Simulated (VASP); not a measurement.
# ZrPb7O16 (a cell with a defect) in VASP: relaxation of the atoms with PBE

Aim: the relaxation of the atoms of ZrPb7O16 (a cell with a defect) with PBE.

Program: VASP 6.6.1. These are calculated values, not measurements. Logs are shortened: lines on timing, memory, paths and dates and some standing lists are left out, and cuts for length are marked.

## (1) The cell of the first run

The cell holds a defect, 24 atoms: a = 7.269 Å, b = 7.269 Å, c = 7.269 Å, α = 60.00°, β = 60.00°, γ = 60.00°.

## (2) Relaxation of the atoms, PBE

Contents of INCAR:

```
SYSTEM = ZrPb7O16
PREC = Accurate
ENCUT = 520
EDIFF = 1E-7
ISMEAR = -1
SIGMA = 0.01
LREAL = .False.
LASPH = .True.
NELM = 120
ALGO = Normal
ISIF = 2
LWAVE = .False.
LCHARG = .False.
GGA = PE
IBRION = 2
NSW = 60
EDIFFG = -0.03
GGA_COMPAT = .False.
NELMIN = 4
KPAR = 4
```

Contents of KPOINTS:

```
Automatic mesh
0
Gamma
  3 3 3
  0 0 0
```

Contents of POSCAR:

```
ZrPb7O16
1.0
    0.0000000000      5.1400000000      5.1400000000
    5.1400000000      0.0000000000      5.1400000000
    5.1400000000      5.1400000000      0.0000000000
Zr Pb O
1 7 16
Direct
    0.0000000000      0.0000000000      0.0000000000
    0.0000000000      0.0000000000      0.5000000000
    0.0000000000      0.5000000000      0.0000000000
    0.0000000000      0.5000000000      0.5000000000
    0.5000000000      0.0000000000      0.0000000000
    0.5000000000      0.0000000000      0.5000000000
    0.5000000000      0.5000000000      0.0000000000
    0.5000000000      0.5000000000      0.5000000000
    0.1250000000      0.1250000000      0.1250000000
    0.1250000000      0.1250000000      0.6250000000
    0.1250000000      0.6250000000      0.1250000000
    0.1250000000      0.6250000000      0.6250000000
    0.6250000000      0.1250000000      0.1250000000
    0.6250000000      0.1250000000      0.6250000000
    0.6250000000      0.6250000000      0.1250000000
    0.6250000000      0.6250000000      0.6250000000
    0.3750000000      0.3750000000      0.3750000000
    0.3750000000      0.3750000000      0.8750000000
    0.3750000000      0.8750000000      0.3750000000
    0.3750000000      0.8750000000      0.8750000000
    0.8750000000      0.3750000000      0.3750000000
    0.8750000000      0.3750000000      0.8750000000
    0.8750000000      0.8750000000      0.3750000000
    0.8750000000      0.8750000000      0.8750000000
```

Potentials or basis: VASP PAW PBE potentials, release 64 (Zr_sv, Pb_d, O).

On the command line:

```console
$ cat potpaw_PBE.64/Zr_sv/POTCAR potpaw_PBE.64/Pb_d/POTCAR potpaw_PBE.64/O/POTCAR > POTCAR
$ mpirun -np 4 vasp_std > vasp.out
```

OUTCAR:

```text
SYSTEM = ZrPb7O16
   PREC = Accurate
   ENCUT = 520
   EDIFF = 1E-7
   ISMEAR = -1
   LREAL = .False.
   LASPH = .True.
   NELM = 120
   ISIF = 2
   GGA = PE
   IBRION = 2
   NSW = 60
   EDIFFG = -0.03
   NELMIN = 4

 ion  position               nearest neighbor table
   1  0.000  0.000  0.000-   9 2.23  10 2.23  11 2.23  13 2.23  20 2.23  22 2.23  23 2.23  24 2.23
                             5 3.63   2 3.63   3 3.63   2 3.63   4 3.63   6 3.63   3 3.63   4 3.63
   2  0.000  0.000  0.500-   9 2.23  10 2.23  12 2.23  14 2.23  19 2.23  21 2.23  23 2.23  24 2.23
                             6 3.63   1 3.63   4 3.63   1 3.63   3 3.63   5 3.63   3 3.63   4 3.63
   3  0.000  0.500  0.000-   9 2.23  11 2.23  12 2.23  15 2.23  18 2.23  21 2.23  22 2.23  24 2.23
                             7 3.63   1 3.63   4 3.63   2 3.63   4 3.63   8 3.63   1 3.63   2 3.63
   4  0.000  0.500  0.500-  10 2.23  11 2.23  12 2.23  16 2.23  17 2.23  21 2.23  22 2.23  23 2.23
                             8 3.63   2 3.63   3 3.63   1 3.63   3 3.63   7 3.63   1 3.63   2 3.63
   5  0.500  0.000  0.000-   9 2.23  13 2.23  14 2.23  15 2.23  18 2.23  19 2.23  20 2.23  24 2.23
                             7 3.63   1 3.63   6 3.63   2 3.63   6 3.63   8 3.63   3 3.63   7 3.63
   6  0.500  0.000  0.500-  10 2.23  13 2.23  14 2.23  16 2.23  17 2.23  19 2.23  20 2.23  23 2.23
                             8 3.63   2 3.63   5 3.63   1 3.63   5 3.63   7 3.63   4 3.63   7 3.63
   7  0.500  0.500  0.000-  11 2.23  13 2.23  15 2.23  16 2.23  17 2.23  18 2.23  20 2.23  22 2.23
                             8 3.63   3 3.63   5 3.63   4 3.63   6 3.63   8 3.63   1 3.63   5 3.63
   8  0.500  0.500  0.500-  12 2.23  14 2.23  15 2.23  16 2.23  17 2.23  18 2.23  19 2.23  21 2.23
                             7 3.63   4 3.63   6 3.63   3 3.63   5 3.63   7 3.63   2 3.63   5 3.63
   9  0.125  0.125  0.125-   1 2.23   2 2.23   3 2.23   5 2.23
  10  0.125  0.125  0.625-   1 2.23   2 2.23   4 2.23   6 2.23
  11  0.125  0.625  0.125-   1 2.23   3 2.23   4 2.23   7 2.23
  12  0.125  0.625  0.625-   2 2.23   3 2.23   4 2.23   8 2.23
  13  0.625  0.125  0.125-   1 2.23   5 2.23   6 2.23   7 2.23
  14  0.625  0.125  0.625-   2 2.23   5 2.23   6 2.23   8 2.23
[... 8 lines left out ...]
  23  0.875  0.875  0.375-   1 2.23   2 2.23   4 2.23   6 2.23
  24  0.875  0.875  0.875-   1 2.23   2 2.23   3 2.23   5 2.23

  LATTYP: Found a face centered cubic cell.
 ALAT       =    10.2800000000

  Lattice vectors:

 A1 = (   0.0000000000,   5.1400000000,   5.1400000000)
 A2 = (   5.1400000000,   0.0000000000,   5.1400000000)
 A3 = (   5.1400000000,   5.1400000000,   0.0000000000)

Analysis of symmetry for initial positions (statically):
=====================================================================
 Subroutine PRICEL returns:
 Original cell was already a primitive cell.

 Routine SETGRP: Setting up the symmetry group for a
 face centered cubic supercell.

 Subroutine GETGRP returns: Found 48 space group operations
 (whereof 48 operations were pure point group operations)
 out of a pool of 48 trial point group operations.
[... 155 lines left out ...]
   IALGO  =     38    algorithm
   IMIX   =      4    mixing-type and parameters
     AMIX     =   0.40;   BMIX     =  1.00
     AMIX_MAG =   1.60;   BMIX_MAG =  1.00
  volume/ion in A,a.u.               =      11.32        76.37
  Fermi-wavevector in a.u.,A,eV,Ry     =   1.492992  2.821346 30.327724  2.229025
  Thomas-Fermi vector in A             =   2.605449
   LORBIT       =      0    0 simple, 1 ext, 2 COOP (PROOUT), +10 PAW based schemes
   GGA     = PE    functional components
   LHFCALC =     F    Hartree Fock is set to
   AEXX    =    0.0000 exact exchange contribution
   IVDW    =     0    specifies the selected vdW correction
   LEPSILON=     F    determine dielectric tensor
   LRPA    =     F    only Hartree local field effects (RPA)
 conjugate gradient relaxation of ions
 non-spin polarized calculation
  energy-cutoff  :      520.00
  volume of cell :      271.59
 maximum number of plane-waves:      7391
 NGX is ok and might be reduce to    54
   NGX = 27   NGY = 27   NGZ = 27

--------------------------------------- Ionic step        1  -------------------------------------------

 number of electron     205.9999986 magnetization

 Free energy of the ion-electron system (eV)
  ---------------------------------------------------
  ext. energy  EPLUGINS =         0.00000000
  ---------------------------------------------------
  free energy    TOTEN  =      -134.34721880 eV

  energy without entropy =     -134.34521631  energy(sigma->0) =     -134.34621756

------------------------ aborting loop because EDIFF is reached ----------------------------------------

  FORCE on cell =-STRESS in cart. coord.  units (eV):
  Direction    XX          YY          ZZ          XY          YZ          ZX
  --------------------------------------------------------------------------------------
  -------------------------------------------------------------------------------------
  Total       44.3039835     44.3039835     44.3039835      0.0000000     -0.0000000      0.0000000
  in kB      261.3569217    261.3569217    261.3569217      0.0000000     -0.0000000      0.0000000
  external PRESSURE =     261.3569217 kB  Pullay stress =       0.0000000 kB
[... 161 lines left out ...]
--------------------------------------- Ionic step        4  -------------------------------------------

 number of electron     206.0000000 magnetization

 Free energy of the ion-electron system (eV)
  ---------------------------------------------------
  ext. energy  EPLUGINS =         0.00000000
  ---------------------------------------------------
  free energy    TOTEN  =      -134.56491320 eV

  energy without entropy =     -134.56291071  energy(sigma->0) =     -134.56391195

 E-fermi :   7.6876     XC(G=0): -11.9331

 val. band max:        7.6714865178   @ k =   0.3333   0.3333   0.0000
 cond. band min:       8.7949582985   @ k =   0.3333   0.3333   0.0000
 fundamental gap:      1.1234717807
 Fermi energy:         7.6875808970

 k-point     1 :       0.0000    0.0000    0.0000
  band No.  band energies     occupation
      1     -40.1898      2.00000
      2     -18.4230      2.00000
      3     -18.4230      2.00000
      4     -18.4230      2.00000
      5     -12.0877      2.00000
      6     -11.2720      2.00000
[... 461 lines left out ...]
    114      13.8537      0.00000
    115      14.2643      0.00000
 [bands above 115 left out]

------------------------ aborting loop because EDIFF is reached ----------------------------------------

  FORCE on cell =-STRESS in cart. coord.  units (eV):
  Direction    XX          YY          ZZ          XY          YZ          ZX
  --------------------------------------------------------------------------------------
  -------------------------------------------------------------------------------------
  Total       44.7524240     44.7524240     44.7524240      0.0000000      0.0000000     -0.0000000
  in kB      264.0023505    264.0023505    264.0023505      0.0000000      0.0000000     -0.0000000
  external PRESSURE =     264.0023505 kB  Pullay stress =       0.0000000 kB
[... 39 lines left out ...]
  FREE ENERGIE OF THE ION-ELECTRON SYSTEM (eV)
  ---------------------------------------------------
  free  energy   TOTEN  =      -134.5649132017 eV

  energy  without entropy=     -134.5629107072  energy(sigma->0) =     -134.56391195

 reached required accuracy - stopping structural energy minimisation
```

OSZICAR:

```text
N       E                     dE             d eps       ncg     rms          rms(c)
DAV:   1     0.359603754455E+04    0.35960E+04   -0.95452E+04   984   0.218E+03
DAV:   2     0.619083102395E+03   -0.29770E+04   -0.28577E+04  1048   0.664E+02
DAV:   3    -0.805920182417E+02   -0.69968E+03   -0.65547E+03  1076   0.313E+02
[... 44 lines left out ...]
DAV:   4    -0.134564882231E+03    0.26850E-03   -0.10018E-03  1493   0.226E-01    0.322E-02
DAV:   5    -0.134564913380E+03   -0.31149E-04   -0.40860E-04  1394   0.969E-02    0.127E-02
DAV:   6    -0.134564912693E+03    0.68702E-06   -0.18420E-05  1418   0.254E-02    0.724E-03
DAV:   7    -0.134564913340E+03   -0.64751E-06   -0.29626E-06  1329   0.789E-03    0.263E-03
DAV:   8    -0.134564913168E+03    0.17209E-06   -0.52013E-07   968   0.495E-03    0.757E-04
DAV:   9    -0.134564913202E+03   -0.33451E-07   -0.22533E-07   791   0.269E-03
   4 F= -.13456491E+03 E0= -.13456391E+03  d E =-.634643E-02
```

It took 3.1 min on 4 MPI ranks of AMD EPYC 7R13 (Zen 3), shared host; peak memory 0.49 GiB.

Results:

```
Free energy                  : -134.5649 eV
Energy gained by relaxing    : 9.1 meV/atom
Ionic steps                  : 4
Pressure after relaxing      : 26.4 GPa
Largest force after relaxing : 0.011 eV/Å
Band gap on the k mesh       : zero (bands 103 and 104 overlap by 0.18 eV)
```

Forces in eV/Å, atoms in the order of the input:
```
Zr   0.000  0.000  0.000
Pb   0.000  0.000  0.000
Pb   0.000  0.000  0.000
Pb   0.000  0.000  0.000
Pb   0.000  0.000  0.000
Pb   0.000  0.000  0.000
Pb   0.000  0.000  0.000
Pb   0.000  0.000  0.000
O    0.002  0.002  0.002
O   -0.002 -0.002  0.002
O   -0.002  0.002 -0.002
O    0.007 -0.007 -0.007
O    0.002 -0.002 -0.002
O   -0.007  0.007 -0.007
O   -0.007 -0.007  0.007
O    0.007  0.007  0.007
O   -0.007 -0.007 -0.007
O    0.007  0.007 -0.007
O    0.007 -0.007  0.007
O   -0.002  0.002  0.002
O   -0.007  0.007  0.007
O    0.002 -0.002  0.002
O    0.002  0.002 -0.002
O   -0.002 -0.002 -0.002
```

Step by step:
```csv
step,energy change (eV),largest force (eV/Å),pressure (GPa)
1,0.0000,1.0457,26.14
2,-0.2112,0.1793,26.40
3,-0.2113,0.1763,26.39
4,-0.2177,0.0114,26.40
```

Final structure:
```
Zr Pb O
1.0
     0.00000    5.14000    5.14000
     5.14000    0.00000    5.14000
     5.14000    5.14000    0.00000
Zr Pb O
1 7 16
Direct
  0.00000 0.00000 0.00000
  0.00000 0.00000 0.50000
  0.00000 0.50000 0.00000
  0.00000 0.50000 0.50000
  0.50000 0.00000 0.00000
  0.50000 0.00000 0.50000
  0.50000 0.50000 0.00000
  0.50000 0.50000 0.50000
  0.12219 0.12219 0.12219
  0.12219 0.12219 0.63342
  0.12219 0.63342 0.12219
  0.12305 0.62565 0.62565
  0.63342 0.12219 0.12219
  0.62565 0.12305 0.62565
  0.62565 0.62565 0.12305
  0.62565 0.62565 0.62565
  0.37435 0.37435 0.37435
  0.37435 0.37435 0.87695
  0.37435 0.87695 0.37435
  0.36658 0.87781 0.87781
  0.87695 0.37435 0.37435
  0.87781 0.36658 0.87781
  0.87781 0.87781 0.36658
  0.87781 0.87781 0.87781
```

Caveat: spin-orbit coupling is left out, which moves the levels of the heavy elements.

The gap in the log of VASP goes by the Fermi energy; the results here count the filled bands.